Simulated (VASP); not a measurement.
# LaC2 (I4/mmm) in VASP: notebook, part 3 of 3

VASP 6.6.1.

## 5. Single point, PBEsol (14.50 Å³/atom)

This run uses another cell than the first one, of 14.50 Å³/atom.

File INCAR:

```
SYSTEM = LaC2
PREC = Accurate
ENCUT = 600
EDIFF = 1E-6
ISMEAR = 0
SIGMA = 0.1
LREAL = .FALSE.
LASPH = .TRUE.
NELM = 200
ALGO = Normal
ISIF = 2
LWAVE = .FALSE.
LCHARG = .TRUE.
GGA = PS
LELF = .TRUE.
LVHAR = .TRUE.
NBANDS = 16
GGA_COMPAT = .FALSE.
LMAXMIX = 6
```

File KPOINTS:

```
Automatic mesh
0
G
  16 16 16
  0 0 0
```

File POSCAR:

```
LaC2
1.0
   -1.8514539629      1.8514539629      3.1720538067
    1.8514539629     -1.8514539629      3.1720538067
    1.8514539629      1.8514539629     -3.1720538067
La C
1 2
Direct
    0.0000000000      0.0000000000      0.0000000000
    0.3985325143      0.3985325143      0.0000000000
    0.6014674857      0.6014674857      0.0000000000
```

Started as:

```bash
> cat potpaw_PBE.64/La/POTCAR potpaw_PBE.64/C/POTCAR > POTCAR
> mpirun -np 1 vasp_std > vasp.out
```

It took 11 min on 1 thread of Oxide Virtual Turin-like, shared host; peak memory 0.47 GiB.

The run converged. Its results:

* Free energy: -24.7542 eV
* Pressure: 16.8 GPa
* Largest force: 0.141 eV/Å
* Band gap on the k mesh: zero (an odd number of electrons rules out a gap without spin polarisation)

Forces in eV/Å, atoms in the order of the input:
```
La   0.000  0.000  0.000
C    0.000  0.000 -0.141
C    0.000  0.000  0.141
```

Stress tensor (GPa, compression positive):
```
16.65  0.00  0.00
 0.00 16.65  0.00
 0.00  0.00 17.17
```

Levels at points of the mesh, in eV from the Fermi level:
| k point | band 6 | band 7 | band 8 | band 9 | band 10 | band 11 | band 12 | band 13 | band 14 | band 15 |
| --- | --- | --- | --- | --- | --- | --- | --- | --- | --- | --- |
| (0.00, 0.00, 0.00) | -4.98 | -4.73 | -2.91 | -2.91 | -0.15 | -0.15 | 0.59 | 2.68 | 3.68 | 3.79 |
| (0.50, 0.00, 0.00) | -6.79 | -5.05 | -4.76 | -1.78 | 1.34 | 1.93 | 2.99 | 3.62 | 3.63 | 3.76 |
| (0.50, 0.50, 0.00) | -4.70 | -3.36 | -2.85 | -2.70 | -2.46 | 2.88 | 3.05 | 3.28 | 3.34 | 3.54 |
| (0.50, 0.50, 0.50) | -4.75 | -3.00 | -3.00 | -2.37 | -0.81 | 3.33 | 3.41 | 3.41 | 3.41 | 3.46 |

Caveat: the cell stands under pressure; the PAW data sets were made with another functional, which shifts forces and pressure a little; spin-orbit coupling is left out, which moves the levels of the heavy elements; an odd number of electrons without spin polarisation forces a metal; a magnetic or distorted state may lie lower.

## 6. Single point, PBEsol (14.99 Å³/atom)

This run uses another cell than the first one, of 14.99 Å³/atom.

File INCAR:

```
  PREC = Accurate
  ENCUT = 600
  EDIFF = 1E-6
  ISMEAR = 0
  SIGMA = 0.1
  LREAL = False
  LASPH = True
  NELM = 200
  ALGO = Normal
  ISIF = 2
  LWAVE = False
  LCHARG = True
  GGA = PS
  LELF = True
  LVHAR = True
  NBANDS = 16
  GGA_COMPAT = False
  LMAXMIX = 6
```

File KPOINTS:

```
regular mesh
0
Gamma
  16 16 16
```

File POSCAR:

```
LaC2
1.0
   -1.8752775688      1.8752775688      3.1973780065
    1.8752775688     -1.8752775688      3.1973780065
    1.8752775688      1.8752775688     -3.1973780065
La C
1 2
Direct
    0.0000000000      0.0000000000      0.0000000000
    0.3991792817      0.3991792817      0.0000000000
    0.6008207183      0.6008207183      0.0000000000
```

Potentials or basis: VASP PAW PBE potentials, release 64 (La, C).

Started as:

```bash
> cat potpaw_PBE.64/La/POTCAR potpaw_PBE.64/C/POTCAR > POTCAR
> mpirun -np 1 vasp_std > vasp.out
```

OUTCAR:

```text
PREC = Accurate
   ENCUT = 600
   EDIFF = 1E-6
   ISMEAR = 0
   LREAL = False
   LASPH = True
   NELM = 200
   ISIF = 2
   GGA = PS

 ion  position               nearest neighbor table
   1  0.000  0.000  0.000-   2 2.55   3 2.55   3 2.73   2 2.73   3 2.73   3 2.73   3 2.73   2 2.73
                             2 2.73   2 2.73
   2  0.399  0.399  0.000-   3 1.29   1 2.55   1 2.73   1 2.73   1 2.73   1 2.73
   3  0.601  0.601  0.000-   2 1.29   1 2.55   1 2.73   1 2.73   1 2.73   1 2.73

  LATTYP: Found a body centered tetragonal cell.
 ALAT       =     3.7505551376
[... 652 lines left out ...]
  FORCE on cell =-STRESS in cart. coord.  units (eV):
  Direction    XX          YY          ZZ          XY          YZ          ZX
  --------------------------------------------------------------------------------------
  -------------------------------------------------------------------------------------
  Total        3.1856909      3.1856909      3.3262935      0.0000000     -0.0000000      0.0000000
  in kB      113.4825594    113.4825594    118.4911904      0.0000000     -0.0000000      0.0000000
  external PRESSURE =     115.1521031 kB  Pullay stress =       0.0000000 kB

 VOLUME and BASIS-vectors are now :
 -----------------------------------------------------------------------------
  energy-cutoff  :      600.00
  volume of cell :       44.98
      direct lattice vectors                 reciprocal lattice vectors
    -1.875277569  1.875277569  3.197378007     0.000000000  0.266627196  0.156378132
     1.875277569 -1.875277569  3.197378007     0.266627196  0.000000000  0.156378132
     1.875277569  1.875277569 -3.197378007     0.266627196  0.266627196  0.000000000

 POSITION                                       TOTAL-FORCE (eV/Angst)
 -----------------------------------------------------------------------------------
      0.00000      0.00000      0.00000         0.000000      0.000000     -0.000000
      0.00000      0.00000      2.55265         0.000000      0.000000     -0.138764
      0.00000      0.00000      3.84210        -0.000000     -0.000000      0.138764
 -----------------------------------------------------------------------------------
    total drift:                                0.000000      0.000000     -0.000000

  FREE ENERGIE OF THE ION-ELECTRON SYSTEM (eV)
  ---------------------------------------------------
  free  energy   TOTEN  =       -24.8843635760 eV

  energy  without entropy=      -24.8805198822  energy(sigma->0) =      -24.88244173
```

Run time: 6.8 min. Hardware: 1 thread of Oxide Virtual Turin-like, shared host; peak memory 0.48 GiB.

What came out:

* Free energy: -24.8844 eV
* Pressure: 11.5 GPa
* Largest force: 0.139 eV/Å
* Band gap on the k mesh: zero (an odd number of electrons rules out a gap without spin polarisation)

Forces on the atoms (eV/Å):
```
La   0.000  0.000  0.000
C    0.000  0.000 -0.139
C    0.000  0.000  0.139
```

Caveat: the cell stands under pressure; the PAW data sets were made with another functional, which shifts forces and pressure a little; spin-orbit coupling is left out, which moves the levels of the heavy elements; an odd number of electrons without spin polarisation forces a metal; a magnetic or distorted state may lie lower.

## 7. Overview

```csv
task,cell,gap on the mesh (eV),pressure (GPa),largest force (eV/Å)
single point,"a = 4.341 Å, angles 125.4, 125.4, 80.9°, 3 atoms, atomic positions A",none,-5.0,0.13
single point,"a = 4.386 Å, angles 125.1, 125.1, 81.4°, 3 atoms, atomic positions B",none,-7.5,0.13
relaxation of shape and atoms at fixed volume,"relaxed from a = 4.108 Å, angles 126.3, 126.3, 79.3°, 3 atoms, atomic positions C",none,16.7,-
single point,"a = 4.113 Å, angles 126.5, 126.5, 79.1°, 3 atoms, atomic positions D",none,16.8,0.14
single point,"a = 4.154 Å, angles 126.3, 126.3, 79.3°, 3 atoms, atomic positions C",none,11.5,0.14
```

Alike in all rows: level PBEsol; potentials or basis VASP PAW PBE potentials, release 64 (La, C); no spin polarisation; k mesh 16 × 16 × 16; cutoff (eV) 600; smearing gaussian 0.1 eV.

Caveats: the PAW data sets were made with another functional, which shifts forces and pressure a little; spin-orbit coupling is left out, which moves the levels of the heavy elements; an odd number of electrons without spin polarisation forces a metal; a magnetic or distorted state may lie lower; the cell stands under tension (at least some runs); the cell stands under pressure (at least some runs).

Absolute energies hang on the potentials; compare differences alone.
